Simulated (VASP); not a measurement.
# Al16O25 (a cell with a defect) in VASP: notebook

The runs below take Al16O25 (a cell with a defect) through single point, with r2SCANh.

Everything below comes from runs of VASP 6.6.1. Logs are shortened: lines on timing, memory, paths and dates and some standing lists are left out, and cuts for length are marked.

## 1. The cell of the first run

The cell holds a defect, 41 atoms: a = 5.181 Å, b = 10.361 Å, c = 10.361 Å, α = 55.29°, β = 55.29°, γ = 55.29°.

## 2. Single point, r2SCANh

The input, POSCAR:

```
Al16O25
1.0
    2.4039417600      1.3879164200      4.3742070900
   -4.8078835200      2.7758328500      8.7484141900
    0.0000000000     -5.5516656900      8.7484141900
Al O
16 25
Direct
    0.6568099200      0.3452385100      0.2973372200
    0.8641035100      0.4302960100      0.4357245900
    0.1592206200      0.0782106900      0.0619475000
    0.3271338200      0.1880209200      0.1830181600
    0.6514198700      0.3250719100      0.8177320800
    0.8656216000      0.4291785200      0.9282791000
    0.1562829700      0.0777123900      0.5783465300
    0.3631628600      0.1821143300      0.6777072700
    0.6337656200      0.8348119800      0.3217678900
    0.8516412600      0.9324167400      0.4202010200
    0.1206146200      0.5370588400      0.0765976500
    0.3182054000      0.6833550500      0.1679482500
    0.6461565300      0.8269276400      0.8201646600
    0.8555875700      0.9247062400      0.9260446600
    0.1466729400      0.5771551100      0.5673371700
    0.3531129800      0.6796847700      0.6736444200
    0.4407281300      0.0265028200      0.3799300600
    0.9422361600      0.1323227700      0.2718079300
    0.0699344100      0.3466084300      0.2818087300
    0.7350167800      0.2254460400      0.0345779900
    0.2756879800      0.2844027900      0.4736575900
    0.4651964800      0.4921139900      0.1251532400
    0.4613241700      0.0102159700      0.8776687200
    0.9713388600      0.1244390900      0.7773401300
    0.0380303700      0.3840781800      0.7121647700
    0.7498914400      0.2143776900      0.5608677100
    0.3156663300      0.2582295300      0.9017586100
    0.5448789500      0.4884843300      0.6160308800
    0.4409972300      0.5310357000      0.3691050300
    0.9104111300      0.6413461000      0.2848275500
    0.0491885900      0.8806553300      0.2212116700
    0.7409082700      0.7157495400      0.0367950100
    0.2427262900      0.7926792700      0.4617172100
    0.5499502100      0.9837701500      0.1194811700
    0.4561276400      0.5283866100      0.8660190100
    0.9439525600      0.6353181800      0.7667829500
    0.0651098100      0.8720557800      0.7245381800
    0.7467022000      0.7236269700      0.5312856000
    0.2442844100      0.7986200800      0.9606478800
    0.5694132800      0.9767382000      0.6162451500
    1.0130383800      0.4025532100      0.0685515900
```

The input, INCAR.step1:

```
PREC     = Accurate       # precision mode
ENCUT    = 580            # plane-wave cutoff, eV
EDIFF    = 1E-5           # SCF threshold, eV
ISMEAR   = -1             # smearing method
SIGMA    = 0.01           # smearing width, eV
LREAL    = Auto         
LASPH    = T              # aspherical terms in the spheres
NELM     = 120            # most SCF steps
ALGO     = Normal         # electronic algorithm
ISIF     = 2              # what is computed and relaxed
LWAVE    = T              # write WAVECAR
LCHARG   = F              # write CHGCAR
GGA      = PE             # functional
NELECT   = 200.0        
NBANDS   = 125            # bands
GGA_COMPAT= F
```

The input, INCAR.step2:

```
PREC     = Accurate       # precision mode
ENCUT    = 580            # plane-wave cutoff, eV
EDIFF    = 1E-6           # SCF threshold, eV
ISMEAR   = -1             # smearing method
SIGMA    = 0.01           # smearing width, eV
LREAL    = Auto         
LASPH    = T              # aspherical terms in the spheres
NELM     = 120            # most SCF steps
ALGO     = Normal         # electronic algorithm
ISIF     = 2              # what is computed and relaxed
LWAVE    = F              # write WAVECAR
LCHARG   = F              # write CHGCAR
METAGGA  = R2SCAN         # meta-GGA
LHFCALC  = T              # exact exchange
AEXX     = 0.1            # exact-exchange fraction
LMIXTAU  = T            
PRECFOCK = Fast         
ISTART   = 1            
NELECT   = 200.0        
NBANDS   = 125            # bands
GGA_COMPAT= F
```

The input, KPOINTS:

```
Automatic mesh
0
Gamma
  1 1 1
```

Potentials or basis: VASP PAW PBE potentials, release 64 (Al, O).

Command:

```
cat potpaw_PBE.64/Al/POTCAR potpaw_PBE.64/O/POTCAR > POTCAR
cp INCAR.step1 INCAR
mpirun -np 1 vasp_gam > vasp.out
cp INCAR.step2 INCAR
mpirun -np 1 vasp_gam > vasp.out
```

OUTCAR:

```text
PREC = Accurate
   ENCUT = 580
   EDIFF = 1E-6
   ISMEAR = -1
   LREAL = Auto
   LASPH = T
   NELM = 120
   ISIF = 2
   METAGGA = R2SCAN
   LHFCALC = T
   AEXX = 0.1
   PRECFOCK = Fast
   ISTART = 1
   NELECT = 200.0

 ion  position               nearest neighbor table
   1  0.657  0.345  0.297-  18 1.90  21 1.91  22 1.92  29 1.93  41 2.01  19 2.06  26 2.46   4 2.68
                            12 2.73   2 2.87  11 2.99   6 3.02   8 3.04   2 3.21  10 3.36
   2  0.864  0.430  0.436-  19 1.74  28 1.79  30 1.89  21 1.90  26 2.09  29 2.16   7 2.81  15 2.85
                            11 2.86   1 2.87   5 3.09   1 3.21   9 3.26
   3  0.159  0.078  0.062-  23 1.86  27 1.89  20 1.91  31 1.91  34 1.97  18 2.05   4 2.76  14 2.79
                             6 2.80  10 2.87   8 3.12  12 3.27
   4  0.327  0.188  0.183-  19 1.84  20 1.88  17 1.92  18 1.94  41 2.02  34 2.05  27 2.60   1 2.68
                             3 2.76  11 2.80   9 2.82   5 2.92   7 3.25
   5  0.651  0.325  0.818-  27 1.80  24 1.88  25 1.93  28 1.94  35 1.98  20 2.06   6 2.82   8 2.83
                            16 2.83   4 2.92   2 3.09   6 3.19  14 3.26  11 3.32
   6  0.866  0.429  0.928-  41 1.83  36 1.92  27 1.94  22 2.01  20 2.06  35 2.07  25 2.11   3 2.80
                             5 2.82  15 2.88  11 2.97   1 3.02   5 3.19  13 3.22  11 3.36
   7  0.156  0.078  0.578-  26 1.79  17 1.89  37 1.93  24 1.94  40 1.94  21 2.06   8 2.69  14 2.80
                            10 2.80   2 2.81   8 3.24   4 3.25  16 3.28
   8  0.363  0.182  0.678-  26 1.77  25 1.87  23 1.92  21 1.95  24 1.96  40 2.06   7 2.69  13 2.83
                             5 2.83   1 3.04   3 3.12  15 3.20   7 3.24
   9  0.634  0.835  0.322-  30 1.79  33 1.83  34 1.88  17 1.93  31 2.00  38 2.05  10 2.67  12 2.77
                            16 2.82   4 2.82  10 3.21  14 3.24   2 3.26
  10  0.852  0.932  0.420-  33 1.82  40 1.84  18 1.88  31 1.95  17 1.96  38 2.02   9 2.67   7 2.80
                            15 2.84   3 2.87   9 3.21  13 3.26   1 3.36
  11  0.121  0.537  0.077-  41 1.82  32 1.84  22 1.86  35 1.88  19 1.91  30 2.38  39 2.57   4 2.80
                             2 2.86  12 2.96   6 2.97   1 2.99  14 3.08  16 3.22  12 3.23   5 3.32
  12  0.318  0.683  0.168-  31 1.89  22 1.90  30 1.91  39 1.92  32 1.92  29 1.96   1 2.73   9 2.77
                            13 2.81  11 2.96  11 3.23   3 3.27  15 3.30  14 3.34
  13  0.646  0.827  0.820-  39 1.82  36 1.85  23 1.86  40 1.88  37 2.02  32 2.07  14 2.70  12 2.81
                            16 2.83   8 2.83   6 3.22  14 3.23  10 3.26
  14  0.856  0.925  0.926-  39 1.78  34 1.89  24 1.94  23 1.95  37 1.97  32 2.05  13 2.70   3 2.79
                             7 2.80  11 3.08  13 3.23   9 3.24   5 3.26  12 3.34
  15  0.147  0.577  0.567-  38 1.84  25 1.86  29 1.87  28 1.96  36 1.99  33 2.07  16 2.73  10 2.84
                             2 2.85   6 2.88   8 3.20  16 3.23  12 3.30
  16  0.353  0.680  0.674-  37 1.84  38 1.85  35 1.85  28 1.92  36 1.98  33 2.06  15 2.73   9 2.82
                            13 2.83   5 2.83  11 3.22  15 3.23   7 3.28
  17  0.441  0.027  0.380-   7 1.89   4 1.92   9 1.93  10 1.96
  18  0.942  0.132  0.272-  10 1.88   1 1.90   4 1.94   3 2.05
  19  0.070  0.347  0.282-   2 1.74   4 1.84  11 1.91   1 2.06
  20  0.735  0.225  0.035-   4 1.88   3 1.91   6 2.06   5 2.06
[... 240 lines left out ...]
   LHFCALC =     T    Hartree Fock is set to
   PRECFOCK=fast      Normal, Fast or Accurate (Low or Medium for compatibility)
   ENCUT4O =  -1.0   cutoff for four orbital integrals eV
   NKREDX  =     1    reduce k-point grid by
   NKREDY  =     1    reduce k-point grid by
   NKREDZ  =     1    reduce k-point grid by
   AEXX    =    0.1000 exact exchange contribution
   HFSCREEN=    0.0000 screening length (either q_TF or 0.3 A-1)
   HFSCREENC=   0.0000 screening length for correlation (either q_TF or 0.3 A-1)
   ENCUTFOCK=  -1.0 apply spherical cutoff to Coloumb kernel
   IVDW    =     0    specifies the selected vdW correction
   LEPSILON=     F    determine dielectric tensor
   LRPA    =     F    only Hartree local field effects (RPA)
 non-spin polarized calculation
  energy-cutoff  :      580.00
  volume of cell :      350.27
 maximum number of plane-waves:      5568
 NGX is ok and might be reduce to    42
  NGX = 24; NGY = 48; NGZ = 48

 number of electron     200.0000003 magnetization

 Free energy of the ion-electron system (eV)
  ---------------------------------------------------
  ext. energy  EPLUGINS =         0.00000000
  ---------------------------------------------------
  free energy    TOTEN  =      -393.01107874 eV

  energy without entropy =     -393.01107874  energy(sigma->0) =     -393.01107874

 E-fermi :   7.1422     XC(G=0): -11.1823

 val. band max:        6.8870212099   @ k =   0.0000   0.0000   0.0000
 cond. band min:      12.7054748075   @ k =   0.0000   0.0000   0.0000
 fundamental gap:      5.8184535976
 Fermi energy:         7.1421895401

 k-point     1 :       0.0000    0.0000    0.0000
  band No.  band energies     occupation
      1     -15.6811      2.00000
      2     -14.6999      2.00000
      3     -14.6596      2.00000
      4     -14.5805      2.00000
      5     -14.2501      2.00000
      6     -14.1846      2.00000
[... 104 lines left out ...]
    111      16.5818      0.00000
    112      16.8060      0.00000
 [bands above 112 left out]

------------------------ aborting loop because EDIFF is reached ----------------------------------------

  FORCE on cell =-STRESS in cart. coord.  units (eV):
  Direction    XX          YY          ZZ          XY          YZ          ZX
  --------------------------------------------------------------------------------------
  -------------------------------------------------------------------------------------
  Total       18.5571789     20.8777338     15.2845188     -4.3702493     -8.7992814     -4.0951639
  in kB       84.8837777     95.4984007     69.9140584    -19.9902838    -40.2494499    -18.7319950
  external PRESSURE =      83.4320789 kB  Pullay stress =       0.0000000 kB

 VOLUME and BASIS-vectors are now :
 -----------------------------------------------------------------------------
  energy-cutoff  :      580.00
  volume of cell :      350.27
      direct lattice vectors                 reciprocal lattice vectors
     2.403941760  1.387916420  4.374207090     0.207991728  0.120084080  0.076204287
    -4.807883520  2.775832850  8.748414190    -0.103995864  0.060042040  0.038102144
     0.000000000 -5.551665690  8.748414190    -0.000000000 -0.120084080  0.038102144

 POSITION                                       TOTAL-FORCE (eV/Angst)
 -----------------------------------------------------------------------------------
     -0.08093      0.21920      8.49454        -0.038044      0.094253     -0.032942
      0.00844     -0.02526     11.35607         0.073933      0.052199     -0.080880
      0.00673      0.09417      1.92263         0.050538      0.083977      0.010235
     -0.11757     -0.04011      4.67695        -0.065117     -0.119899      0.093322
      0.00307     -2.73331     12.84717         0.014068      0.073096     -0.030447
      0.01746     -2.76076     15.66201         0.042830     -0.005183      0.112804
[... 33 lines left out ...]
     -3.32721      0.08037     16.42681        -0.015662     -0.045509     -0.048771
     -1.90409      0.75494      4.17845         0.017730     -0.090337      0.087309
 -----------------------------------------------------------------------------------
    total drift:                               -0.006809      0.012069     -0.007556

  FREE ENERGIE OF THE ION-ELECTRON SYSTEM (eV)
  ---------------------------------------------------
  free  energy   TOTEN  =      -393.0110787414 eV

  energy  without entropy=     -393.0110787414  energy(sigma->0) =     -393.01107874
```

It took 34 min on 1 thread of AMD EPYC 7R13 (Zen 3), shared host; peak memory 0.72 GiB.

Results:

* Free energy: -393.0111 eV
* Largest force: 0.246 eV/Å

Forces in eV/Å, atoms in the order of the input:
```
Al  -0.038  0.094 -0.033
Al   0.074  0.052 -0.081
Al   0.051  0.084  0.010
Al  -0.065 -0.120  0.093
Al   0.014  0.073 -0.030
Al   0.043 -0.005  0.113
Al  -0.016 -0.041  0.047
Al  -0.010  0.034 -0.049
Al   0.000 -0.008  0.013
Al  -0.008 -0.002 -0.016
Al   0.149 -0.029 -0.133
Al  -0.011  0.006 -0.103
Al  -0.088  0.002  0.054
Al   0.016  0.039 -0.019
Al   0.005 -0.049  0.034
Al   0.044 -0.032 -0.029
O    0.067  0.042  0.005
O    0.039  0.053  0.034
O   -0.189  0.077 -0.139
O   -0.037  0.056 -0.048
O    0.018 -0.072  0.007
O   -0.034 -0.004  0.043
O    0.034  0.044  0.012
O    0.017  0.059 -0.040
O    0.021  0.008  0.005
O    0.038 -0.031  0.036
O   -0.095 -0.148  0.150
O    0.005  0.025 -0.008
O    0.009  0.007 -0.067
O   -0.004 -0.060  0.135
O   -0.058 -0.019 -0.010
O    0.049  0.061 -0.036
O    0.022 -0.028  0.008
O   -0.038 -0.055 -0.013
O   -0.017 -0.009 -0.090
O    0.037 -0.021  0.030
O   -0.012 -0.018 -0.001
O   -0.027  0.077 -0.020
O   -0.006 -0.005  0.098
O   -0.016 -0.046 -0.049
O    0.018 -0.090  0.087
```

Caveat: the k points lie up to 1.22 Å⁻¹ apart; the cell carries a net charge on a neutralising background, which shifts energy and pressure; the cell is charged against a uniform background, so pressure and absolute levels hang on convention; the PAW data sets were made with another functional, which shifts forces and pressure a little.

## 3. Single point, r2SCANh

The input, POSCAR:

```
Al16O25
1.0
    2.4039417600      1.3879164200      4.3742070900
   -4.8078835200      2.7758328500      8.7484141900
    0.0000000000     -5.5516656900      8.7484141900
Al O
16 25
Direct
    0.6624586700      0.3276251100      0.3020096200
    0.8524483800      0.4321453200      0.4248008200
    0.1517109100      0.0929184800      0.0517266400
    0.3182737200      0.1773029300      0.1955560100
    0.6497674500      0.3265273200      0.8071925300
    0.8589042000      0.4206034000      0.9252660700
    0.1580422900      0.0800832900      0.5758345900
    0.3627867100      0.1878178300      0.6851968300
    0.6419101500      0.8360062600      0.3234635000
    0.8557827500      0.9312258000      0.4329125600
    0.1386973900      0.5819423500      0.0723836300
    0.3375340400      0.6843504600      0.1780113300
    0.6423304500      0.8233340000      0.8238541600
    0.8458937600      0.9345746900      0.9224140400
    0.1467600100      0.5775913100      0.5698590200
    0.3533088700      0.6796042400      0.6734792300
    0.4743217200      0.0271898400      0.3761869800
    0.9419026300      0.1057080500      0.3631837000
    0.0528818300      0.3831428700      0.2333757300
    0.7248526400      0.2228017900      0.0190692700
    0.2676182600      0.2870175100      0.4564062500
    0.5099869500      0.5029566100      0.1170597500
    0.4567815600      0.0067473800      0.8813515900
    0.9751463000      0.1238794900      0.7747025000
    0.0150381000      0.3934079600      0.6993193100
    0.7449687700      0.2308308700      0.5567753400
    0.3296679700      0.2722076500      0.8562654700
    0.5486948700      0.4968215600      0.6077619600
    0.4394578000      0.5309945300      0.3739975200
    0.9248845800      0.6443354600      0.2754636500
    0.0549728500      0.8857721100      0.2205046200
    0.7436620800      0.7170211300      0.0360291400
    0.2548804400      0.7861550500      0.4650970000
    0.5356883000      0.9882898000      0.1207947200
    0.4223062200      0.5258215500      0.8790982700
    0.9367940600      0.6282911100      0.7746278800
    0.0568327500      0.8731757200      0.7236947400
    0.7481844000      0.7252255100      0.5329610100
    0.2332423900      0.7923977500      0.9641115700
    0.5485722700      0.9717214400      0.6300561600
    0.9932510500      0.2764419100      0.1069726000
```

The input, INCAR.step1:

```
SYSTEM = Al16O25
PREC = Accurate
ENCUT = 580
EDIFF = 1E-5
ISMEAR = -1
SIGMA = 0.01
LREAL = Auto
LASPH = .True.
NELM = 120
ALGO = Normal
ISIF = 2
LWAVE = .True.
LCHARG = .False.
NBANDS = 125
GGA = PE
NELECT = 200.0
GGA_COMPAT = .False.
```

The input, INCAR.step2:

```
SYSTEM = Al16O25
PREC = Accurate
ENCUT = 580
EDIFF = 1E-6
ISMEAR = -1
SIGMA = 0.01
LREAL = Auto
LASPH = .True.
NELM = 120
ALGO = Normal
ISIF = 2
LWAVE = .False.
LCHARG = .False.
METAGGA = R2SCAN
LHFCALC = .True.
AEXX = 0.1
LMIXTAU = .True.
PRECFOCK = Fast
NBANDS = 125
ISTART = 1
NELECT = 200.0
GGA_COMPAT = .False.
```

The input, KPOINTS:

```
Automatic mesh
0
Gamma
  1 1 1
  0 0 0
```

Potentials or basis: VASP PAW PBE potentials, release 64 (Al, O).

Command:

```
cat potpaw_PBE.64/Al/POTCAR potpaw_PBE.64/O/POTCAR > POTCAR
cp INCAR.step1 INCAR
mpirun -np 1 vasp_gam > vasp.out
cp INCAR.step2 INCAR
mpirun -np 1 vasp_gam > vasp.out
```

Run time: 23 min. Hardware: 1 thread of AMD EPYC 7R13 (Zen 3), shared host; peak memory 0.73 GiB.

The run converged. Its results:

```
Free energy   : -392.2356 eV
Largest force : 0.214 eV/Å
```

Forces on the atoms (eV/Å):
```
Al   0.084  0.116 -0.041
Al   0.012 -0.016 -0.074
Al   0.008  0.185  0.033
Al  -0.092 -0.115 -0.076
Al   0.040  0.080 -0.044
Al   0.103 -0.085  0.040
Al  -0.010 -0.027  0.115
Al  -0.002 -0.042  0.032
Al   0.003 -0.037  0.028
Al  -0.057 -0.060  0.085
Al   0.049 -0.030  0.064
Al   0.082 -0.003 -0.079
Al  -0.118  0.023  0.062
Al   0.024  0.043 -0.039
Al   0.009 -0.011 -0.002
Al   0.041  0.022 -0.068
O    0.007  0.001 -0.028
O   -0.034  0.130 -0.167
O   -0.068 -0.046  0.020
O   -0.051  0.066  0.034
O    0.010 -0.018 -0.010
O   -0.101 -0.070 -0.012
O    0.009  0.074  0.062
O   -0.020  0.029 -0.069
O    0.058 -0.056  0.076
O    0.029  0.008  0.016
O   -0.086 -0.109  0.132
O   -0.023 -0.043 -0.031
O   -0.042  0.036  0.019
O    0.026  0.031  0.055
O   -0.025 -0.012 -0.014
O   -0.016  0.050  0.006
O    0.004 -0.068  0.026
O   -0.057 -0.033 -0.001
O   -0.026  0.068  0.014
O    0.036 -0.007 -0.004
O   -0.002 -0.018  0.001
O   -0.019  0.074 -0.014
O    0.019 -0.067 -0.024
O    0.042 -0.035 -0.036
O    0.155 -0.025 -0.088
```

Levels at points of the mesh, in eV from the Fermi level:
| k point | band 97 | band 98 | band 99 | band 100 | band 101 | band 102 | band 103 | band 104 |
| --- | --- | --- | --- | --- | --- | --- | --- | --- |
| (0.00, 0.00, 0.00) | -1.98 | -1.69 | -1.20 | -0.25 | 5.26 | 7.97 | 8.28 | 8.43 |

Caveat: the k points lie up to 1.22 Å⁻¹ apart; the cell carries a net charge on a neutralising background, which shifts energy and pressure; the cell is charged against a uniform background, so pressure and absolute levels hang on convention; the PAW data sets were made with another functional, which shifts forces and pressure a little.
